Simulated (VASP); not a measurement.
# RbPdO3 (Pm-3m) in VASP: notebook

One crystal, RbPdO3, is run at these levels: LDA, PBEsol, BLYP; tasks: single point.

Everything below comes from runs of VASP 6.6.1. Logs are shortened: lines on timing, memory, paths and dates and some standing lists are left out, and cuts for length are marked.

**1. Starting point**

The structure is cubic, space group Pm-3m (No. 221). The conventional cell has a = 4.128 Å, b = 4.128 Å, c = 4.128 Å, α = 90.00°, β = 90.00°, γ = 90.00°. Around Rb (site symmetry m-3m) lie 12 O at 2.92 Å. Pd (site symmetry m-3m) has 6 O at 2.06 Å as nearest neighbours. O (site symmetry 4/mmm) is surrounded by 2 Pd at 2.06 Å.

The cell comes from a database or a generator and needn't be the stable form of this composition.

**2. Single point, LDA**

File INCAR:

```
SYSTEM = RbPdO3
  ALGO = Normal
  EDIFF = 1E-6
  ENCUT = 520
  ISIF = 2
  ISMEAR = -1
  LASPH = .TRUE.
  LCHARG = .FALSE.
  LREAL = .FALSE.
  LWAVE = .FALSE.
  NBANDS = 26
  NELM = 60
  PREC = Accurate
  SIGMA = 0.1
```

File KPOINTS:

```
k-points
0
G
  6 6 6
  0 0 0
```

File POSCAR:

```
RbPdO3
1.0
    4.1283090000      0.0000000000      0.0000000000
    0.0000000000      4.1283090000      0.0000000000
    0.0000000000      0.0000000000      4.1283090000
Rb Pd O
1 1 3
Direct
    0.5000000000      0.5000000000      0.5000000000
    0.0000000000      0.0000000000      0.0000000000
    0.0000000000      0.0000000000      0.5000000000
    0.0000000000      0.5000000000      0.0000000000
    0.5000000000      0.0000000000      0.0000000000
```

Potentials or basis: VASP PAW LDA potentials, release 64 (Rb_sv, Pd, O).

Run with:

```
cat potpaw_LDA.64/Rb_sv/POTCAR potpaw_LDA.64/Pd/POTCAR potpaw_LDA.64/O/POTCAR > POTCAR
mpirun -np 1 vasp_std > vasp.out
```

OUTCAR:

```text
SYSTEM = RbPdO3
   EDIFF = 1E-6
   ENCUT = 520
   ISIF = 2
   ISMEAR = -1
   LASPH = .TRUE.
   LREAL = .FALSE.
   NELM = 60
   PREC = Accurate

 ion  position               nearest neighbor table
   1  0.500  0.500  0.500-   3 2.92   4 2.92   5 2.92   4 2.92   5 2.92   3 2.92   5 2.92   5 2.92
                             3 2.92   4 2.92   4 2.92   3 2.92   2 3.58   2 3.58   2 3.58   2 3.58
   2  0.000  0.000  0.000-   3 2.06   4 2.06   5 2.06   3 2.06   4 2.06   5 2.06   1 3.58   1 3.58
                             1 3.58   1 3.58   1 3.58   1 3.58   1 3.58   1 3.58
   3  0.000  0.000  0.500-   2 2.06   2 2.06   1 2.92   1 2.92   1 2.92   1 2.92
   4  0.000  0.500  0.000-   2 2.06   2 2.06   1 2.92   1 2.92   1 2.92   1 2.92
   5  0.500  0.000  0.000-   2 2.06   2 2.06   1 2.92   1 2.92   1 2.92   1 2.92

  LATTYP: Found a simple cubic cell.
 ALAT       =     4.1283090000

  Lattice vectors:

 A1 = (   4.1283090000,   0.0000000000,   0.0000000000)
 A2 = (   0.0000000000,   4.1283090000,   0.0000000000)
 A3 = (   0.0000000000,   0.0000000000,   4.1283090000)

Analysis of symmetry for initial positions (statically):
=====================================================================
 Subroutine PRICEL returns:
 Original cell was already a primitive cell.

 Routine SETGRP: Setting up the symmetry group for a
 simple cubic supercell.

 Subroutine GETGRP returns: Found 48 space group operations
 (whereof 48 operations were pure point group operations)
 out of a pool of 48 trial point group operations.

The static configuration has the point symmetry O_h .

Analysis of symmetry for dynamics (positions and initial velocities):
=====================================================================
 Subroutine PRICEL returns:
 Original cell was already a primitive cell.

 Routine SETGRP: Setting up the symmetry group for a
 simple cubic supercell.

 Subroutine GETGRP returns: Found 48 space group operations
 (whereof 48 operations were pure point group operations)
 out of a pool of 48 trial point group operations.

The dynamic configuration has the point symmetry O_h .

 Subroutine INISYM returns: Found 48 space group operations
 (whereof 48 operations are pure point group operations),
 and found     1 'primitive' translations

----------------------------------------------------------------------------------------

                                     Primitive cell

  volume of cell :      70.3585

  direct lattice vectors                    reciprocal lattice vectors
     4.128309000  0.000000000  0.000000000     0.242229930  0.000000000  0.000000000
     0.000000000  4.128309000  0.000000000     0.000000000  0.242229930  0.000000000
     0.000000000  0.000000000  4.128309000     0.000000000  0.000000000  0.242229930

  length of vectors
     4.128309000  4.128309000  4.128309000     0.242229930  0.242229930  0.242229930

  position of ions in fractional coordinates (direct lattice)
     0.500000000  0.500000000  0.500000000
     0.000000000  0.000000000  0.000000000
     0.000000000  0.000000000  0.500000000
     0.000000000  0.500000000  0.000000000
     0.500000000  0.000000000  0.000000000

  ion indices of the primitive-cell ions
   primitive index   ion index
                 1           1
                 2           2
                 3           3
                 4           4
                 5           5

----------------------------------------------------------------------------------------

 KPOINTS: k-points

Automatic generation of k-mesh.
 Grid dimensions read from file:
 generate k-points for:    6    6    6

 Generating k-lattice:

  Cartesian coordinates                     Fractional coordinates (reciprocal lattice)
     0.040371655  0.000000000  0.000000000     0.166666667  0.000000000  0.000000000
     0.000000000  0.040371655  0.000000000     0.000000000  0.166666667  0.000000000
     0.000000000  0.000000000  0.040371655     0.000000000  0.000000000  0.166666667

  Length of vectors
     0.040371655  0.040371655  0.040371655

  Shift w.r.t. Gamma in fractional coordinates (k-lattice)
     0.000000000  0.000000000  0.000000000

 Subroutine IBZKPT returns following result:
 ===========================================

 Found     20 irreducible k-points:

 Following reciprocal coordinates:
            Coordinates               Weight
  0.000000  0.000000  0.000000      1.000000
  0.166667  0.000000  0.000000      6.000000
  0.333333  0.000000  0.000000      6.000000
  0.500000  0.000000  0.000000      3.000000
  0.166667  0.166667  0.000000     12.000000
  0.333333  0.166667  0.000000     24.000000
[... 12 lines left out ...]
  0.500000  0.500000  0.333333      6.000000
  0.500000  0.500000  0.500000      1.000000
   k-points           NKPTS =     20   k-points in BZ     NKDIM =     20   number of bands    NBANDS=     26
   number of dos      NEDOS =    301   number of ions     NIONS =      5
   total plane-waves  NPLWV =  32768
   dimension x,y,z NGX =    32 NGY =   32 NGZ =   32
   dimension x,y,z NGXF=    64 NGYF=   64 NGZF=   64
   ions per type =               1   1   3
   NGX,Y,Z   is equivalent  to a cutoff of  12.89, 12.89, 12.89 a.u.
   NGXF,Y,Z  is equivalent  to a cutoff of  25.77, 25.77, 25.77 a.u.
 SYSTEM =  RbPdO3
   PREC   = accura    normal or accurate (medium, high low for compatibility)
   ISTART =      0    job   : 0-new  1-cont  2-samecut
   ICHARG =      2    charge: 1-file 2-atom 10-const
   ISPIN  =      1    spin polarized calculation?
   LNONCOLLINEAR =      F non collinear calculations
   LSORBIT =      F    spin-orbit coupling
   LASPH  =      T    aspherical Exc in radial PAW
   ENCUT  =  520.0 eV  38.22 Ry    6.18 a.u.   7.68  7.68  7.68*2*pi/ulx,y,z
   NELM   =     60;   NELMIN=  2; NELMDL= -5     # of ELM steps
   EDIFF  = 0.1E-05   stopping-criterion for ELM
   LREAL  =      F    real-space projection
   EDIFFG = 0.1E-04   stopping-criterion for IOM
   NSW    =      0    number of steps for IOM
   IBRION =     -1    ionic relax: 0-MD 1-quasi-New 2-CG
   NFREE  =      0    steps in history (QN), initial steepest desc. (CG)
   ISIF   =      2    stress and relaxation
   ISYM   =      2    0-nonsym 1-usesym 2-fastsym
   POTIM  = 0.5000    time-step for ionic-motion
   TEBEG  =    0.0;   TEEND  =   0.0 temperature during run
   PSTRESS=    0.0 pullay stress
   NELECT =      37.0000    total number of electrons
   NUPDOWN=      -1.0000    fix difference up-down
   EMIN   =  10.00;   EMAX   =-10.00  energy-range for DOS
   EFERMI =   0.00;   METHOD = LEGACY
   ISMEAR =    -1;   SIGMA  =   0.10  broadening in eV -4-tet -1-fermi 0-gaus
   EFERMI_NEDOS =   21; number of points for ismear=-14 and -15
   IALGO  =     38    algorithm
   IMIX   =      4    mixing-type and parameters
     AMIX     =   0.40;   BMIX     =  1.00
     AMIX_MAG =   1.60;   BMIX_MAG =  1.00
  volume/ion in A,a.u.               =      14.07        94.96
  Fermi-wavevector in a.u.,A,eV,Ry     =   1.321407  2.497097 23.757350  1.746116
  Thomas-Fermi vector in A             =   2.451163
   LORBIT       =      0    0 simple, 1 ext, 2 COOP (PROOUT), +10 PAW based schemes
   GGA     = CA    functional components
   LHFCALC =     F    Hartree Fock is set to
   AEXX    =    0.0000 exact exchange contribution
   IVDW    =     0    specifies the selected vdW correction
   LEPSILON=     F    determine dielectric tensor
   LRPA    =     F    only Hartree local field effects (RPA)
 non-spin polarized calculation
  energy-cutoff  :      520.00
  volume of cell :       70.36
 maximum number of plane-waves:      1924
 NGX is ok and might be reduce to    32
   NGX = 15   NGY = 15   NGZ = 15

 number of electron      37.0000020 magnetization

 Free energy of the ion-electron system (eV)
  ---------------------------------------------------
  ext. energy  EPLUGINS =         0.00000000
  ---------------------------------------------------
  free energy    TOTEN  =       -26.80801325 eV

  energy without entropy =      -26.55068238  energy(sigma->0) =      -26.67934781

 E-fermi :   1.5475     XC(G=0): -11.0870

 val. band max:        1.5448558702   @ k =   0.5000   0.5000   0.0000
 cond. band min:       1.5536573036   @ k =   0.5000   0.5000   0.1667
 fundamental gap:      0.0088014334
 Fermi energy:         1.5474892195

 k-point     1 :       0.0000    0.0000    0.0000
  band No.  band energies     occupation
      1     -21.8225      2.00000
      2     -15.3196      2.00000
      3     -14.5973      2.00000
      4     -14.5973      2.00000
      5      -6.1329      2.00000
      6      -6.1329      2.00000
[... 18 lines left out ...]
     25      12.3045      0.00000
     26      12.5856      0.00000

 k-point     2 :       0.1667    0.0000    0.0000
  band No.  band energies     occupation
      1     -21.8102      2.00000
      2     -15.2823      2.00000
      3     -14.5927      2.00000
      4     -14.5781      2.00000
      5      -6.1050      2.00000
      6      -6.1050      2.00000
[... 18 lines left out ...]
     25      12.5741      0.00000
     26      12.5963      0.00000

 k-point     3 :       0.3333    0.0000    0.0000
  band No.  band energies     occupation
      1     -21.7853      2.00000
      2     -15.2362      2.00000
      3     -14.5838      2.00000
      4     -14.4991      2.00000
      5      -6.0477      2.00000
      6      -6.0477      2.00000
[... 456 lines left out ...]
 k-point    19 :       0.5000    0.5000    0.3333
  band No.  band energies     occupation
      1     -21.7181      2.00000
      2     -14.5559      2.00000
      3     -14.4562      2.00000
      4     -14.4562      2.00000
      5      -6.5513      2.00000
      6      -6.5513      2.00000
[... 18 lines left out ...]
     25      13.1125      0.00000
     26      13.9373      0.00000

 k-point    20 :       0.5000    0.5000    0.5000
  band No.  band energies     occupation
      1     -21.7115      2.00000
      2     -14.4415      2.00000
      3     -14.4415      2.00000
      4     -14.4415      2.00000
      5      -6.6609      2.00000
      6      -6.6609      2.00000
[... 18 lines left out ...]
     25      13.2696      0.00000
     26      14.5497      0.00000

------------------------ aborting loop because EDIFF is reached ----------------------------------------

  FORCE on cell =-STRESS in cart. coord.  units (eV):
  Direction    XX          YY          ZZ          XY          YZ          ZX
  --------------------------------------------------------------------------------------
  -------------------------------------------------------------------------------------
  Total       -5.7029484     -5.7029484     -5.7029484     -0.0000000     -0.0000000      0.0000000
  in kB     -129.8653929   -129.8653929   -129.8653929     -0.0000000     -0.0000000      0.0000000
  external PRESSURE =    -129.8653929 kB  Pullay stress =       0.0000000 kB

 VOLUME and BASIS-vectors are now :
 -----------------------------------------------------------------------------
  energy-cutoff  :      520.00
  volume of cell :       70.36
      direct lattice vectors                 reciprocal lattice vectors
     4.128309000  0.000000000  0.000000000     0.242229930  0.000000000  0.000000000
     0.000000000  4.128309000  0.000000000     0.000000000  0.242229930  0.000000000
     0.000000000  0.000000000  4.128309000     0.000000000  0.000000000  0.242229930

 POSITION                                       TOTAL-FORCE (eV/Angst)
 -----------------------------------------------------------------------------------
      2.06415      2.06415      2.06415         0.000000      0.000000      0.000000
      0.00000      0.00000      0.00000         0.000000      0.000000      0.000000
      0.00000      0.00000      2.06415         0.000000      0.000000      0.000000
      0.00000      2.06415      0.00000         0.000000      0.000000      0.000000
      2.06415      0.00000      0.00000         0.000000      0.000000      0.000000
 -----------------------------------------------------------------------------------
    total drift:                                0.000000      0.000000     -0.000000

  FREE ENERGIE OF THE ION-ELECTRON SYSTEM (eV)
  ---------------------------------------------------
  free  energy   TOTEN  =       -26.8080132504 eV

  energy  without entropy=      -26.5506823751  energy(sigma->0) =      -26.67934781
```

It took 11 s on 1 thread of Intel Xeon 6975P-C (Granite Rapids), shared host; peak memory 0.17 GiB.

Results:

| Property | Result |
| --- | --- |
| Free energy | -26.8080 eV |
| Pressure | -13.0 GPa |
| Band gap on the k mesh | none (metal or under the smearing width) |

Caveat: an odd number of electrons without spin polarisation forces a metal; a magnetic or distorted state may lie lower.

**3. Single point, PBEsol**

File INCAR:

```
  PREC = Accurate
  ENCUT = 520
  EDIFF = 1E-6
  ISMEAR = -1
  SIGMA = 0.1
  LREAL = False
  LASPH = True
  NELM = 80
  ALGO = Normal
  ISIF = 2
  LWAVE = False
  LCHARG = True
  GGA = PS
  LELF = True
  LVHAR = True
  NBANDS = 26
```

File KPOINTS:

```
Automatic mesh
0
Gamma
  6 6 6
```

POSCAR is that of step 2.

Potentials or basis: VASP PAW PBE potentials, release 64 (Rb_sv, Pd, O).

Run with:

```
cat potpaw_PBE.64/Rb_sv/POTCAR potpaw_PBE.64/Pd/POTCAR potpaw_PBE.64/O/POTCAR > POTCAR
mpirun -np 1 vasp_std > vasp.out
```

OUTCAR:

```text
PREC = Accurate
   ENCUT = 520
   EDIFF = 1E-6
   ISMEAR = -1
   LREAL = False
   LASPH = True
   NELM = 80
   ISIF = 2
   GGA = PS

 ion  position               nearest neighbor table
   1  0.500  0.500  0.500-   3 2.92   4 2.92   5 2.92   4 2.92   5 2.92   3 2.92   5 2.92   5 2.92
                             3 2.92   4 2.92   4 2.92   3 2.92   2 3.58   2 3.58   2 3.58   2 3.58
   2  0.000  0.000  0.000-   3 2.06   4 2.06   5 2.06   3 2.06   4 2.06   5 2.06   1 3.58   1 3.58
                             1 3.58   1 3.58   1 3.58   1 3.58   1 3.58   1 3.58
   3  0.000  0.000  0.500-   2 2.06   2 2.06   1 2.92   1 2.92   1 2.92   1 2.92
   4  0.000  0.500  0.000-   2 2.06   2 2.06   1 2.92   1 2.92   1 2.92   1 2.92
[... 780 lines left out ...]
  Total       -3.7517120     -3.7517120     -3.7517120     -0.0000000     -0.0000000     -0.0000000
  in kB      -85.4325735    -85.4325735    -85.4325735     -0.0000000     -0.0000000     -0.0000000
  external PRESSURE =     -85.4325735 kB  Pullay stress =       0.0000000 kB

 VOLUME and BASIS-vectors are now :
 -----------------------------------------------------------------------------
  energy-cutoff  :      520.00
  volume of cell :       70.36
      direct lattice vectors                 reciprocal lattice vectors
     4.128309000  0.000000000  0.000000000     0.242229930  0.000000000  0.000000000
     0.000000000  4.128309000  0.000000000     0.000000000  0.242229930  0.000000000
     0.000000000  0.000000000  4.128309000     0.000000000  0.000000000  0.242229930

 POSITION                                       TOTAL-FORCE (eV/Angst)
 -----------------------------------------------------------------------------------
      2.06415      2.06415      2.06415         0.000000      0.000000      0.000000
      0.00000      0.00000      0.00000         0.000000      0.000000      0.000000
      0.00000      0.00000      2.06415         0.000000      0.000000      0.000000
      0.00000      2.06415      0.00000         0.000000      0.000000      0.000000
      2.06415      0.00000      0.00000         0.000000      0.000000      0.000000
 -----------------------------------------------------------------------------------
    total drift:                                0.000000      0.000000     -0.000000

  FREE ENERGIE OF THE ION-ELECTRON SYSTEM (eV)
  ---------------------------------------------------
  free  energy   TOTEN  =       -24.7056147045 eV

  energy  without entropy=      -24.4464214218  energy(sigma->0) =      -24.57601806
```

Run time: 14 s. Hardware: 1 thread of Intel Xeon 6975P-C (Granite Rapids), shared host; peak memory 0.19 GiB.

What came out:

* Free energy: -24.7056 eV
* Pressure: -8.5 GPa
* Band gap on the k mesh: none (metal or under the smearing width)

Levels at points of the mesh, in eV from the Fermi level:
| k point | band 16 | band 17 | band 18 | band 19 | band 20 | band 21 | band 22 | band 23 |
| --- | --- | --- | --- | --- | --- | --- | --- | --- |
| (0.00, 0.00, 0.00) | -0.93 | -0.93 | -0.93 | -0.56 | -0.56 | -0.56 | 6.19 | 8.02 |
| (0.50, 0.00, 0.00) | -1.31 | -0.94 | -0.94 | 0.17 | 0.17 | 1.32 | 9.01 | 9.42 |
| (0.50, 0.50, 0.00) | -0.30 | -0.13 | -0.09 | 0.00 | 0.00 | 3.64 | 9.61 | 10.43 |
| (0.50, 0.50, 0.50) | -0.10 | 0.33 | 0.33 | 0.33 | 3.64 | 3.64 | 8.62 | 8.62 |

Caveat: the PAW data sets were made with another functional, which shifts forces and pressure a little; an odd number of electrons without spin polarisation forces a metal; a magnetic or distorted state may lie lower.

**4. Single point, BLYP**

File INCAR:

```
SYSTEM = RbPdO3
AGGAC = 1.0
AGGAX = 1.0
ALDAC = 0.0
ALDAX = 1.0
ALGO = Normal
EDIFF = 1E-6
ENCUT = 520
GGA = B5
ISIF = 2
ISMEAR = -1
LASPH = .True.
LCHARG = .False.
LREAL = .False.
LWAVE = .False.
NBANDS = 26
NELM = 80
PREC = Accurate
SIGMA = 0.1
```

File KPOINTS:

```
k-points
0
Gamma
  6 6 6
  0 0 0
```

POSCAR is that of step 3.

Run with:

```
cat potpaw_PBE.64/Rb_sv/POTCAR potpaw_PBE.64/Pd/POTCAR potpaw_PBE.64/O/POTCAR > POTCAR
mpirun -np 1 vasp_std > vasp.out
```

Run time: 27 s. Hardware: 1 thread of Intel Xeon 6975P-C (Granite Rapids), shared host; peak memory 0.19 GiB.

The run converged. Its results:

| Item | Value |
| --- | --- |
| Free energy | -21.4678 eV |
| Pressure | 2.0 GPa |
| Band gap on the k mesh | none (metal or under the smearing width) |

Levels at points of the mesh, in eV from the Fermi level:
| k point | band 17 | band 18 | band 19 | band 20 | band 21 | band 22 |
| --- | --- | --- | --- | --- | --- | --- |
| (0.00, 0.00, 0.00) | -0.92 | -0.92 | -0.54 | -0.54 | -0.54 | 6.56 |
| (0.50, 0.00, 0.00) | -0.91 | -0.91 | 0.16 | 0.16 | 1.41 | 9.31 |
| (0.50, 0.50, 0.00) | -0.14 | -0.08 | -0.01 | -0.01 | 3.67 | 9.83 |
| (0.50, 0.50, 0.50) | 0.32 | 0.32 | 0.32 | 3.67 | 3.67 | 8.94 |

Caveat: the PAW data sets were made with another functional, which shifts forces and pressure a little; an odd number of electrons without spin polarisation forces a metal; a magnetic or distorted state may lie lower.

**5. The runs side by side**

```csv
level,potentials or basis,gap on the mesh (eV),pressure (GPa)
LDA,"VASP PAW LDA potentials, release 64 (Rb_sv, Pd, O)",none,-13.0
PBEsol,"VASP PAW PBE potentials, release 64 (Rb_sv, Pd, O)",none,-8.5
BLYP,"VASP PAW PBE potentials, release 64 (Rb_sv, Pd, O)",none,2.0
```

Alike in all rows: task single point; no spin polarisation; cell as given; k mesh 6 × 6 × 6; cutoff (eV) 520; smearing fermi-dirac 0.1 eV.

Caveats: an odd number of electrons without spin polarisation forces a metal; a magnetic or distorted state may lie lower; the PAW data sets were made with another functional, which shifts forces and pressure a little (some runs).

Absolute energies hang on the potentials; compare differences alone.
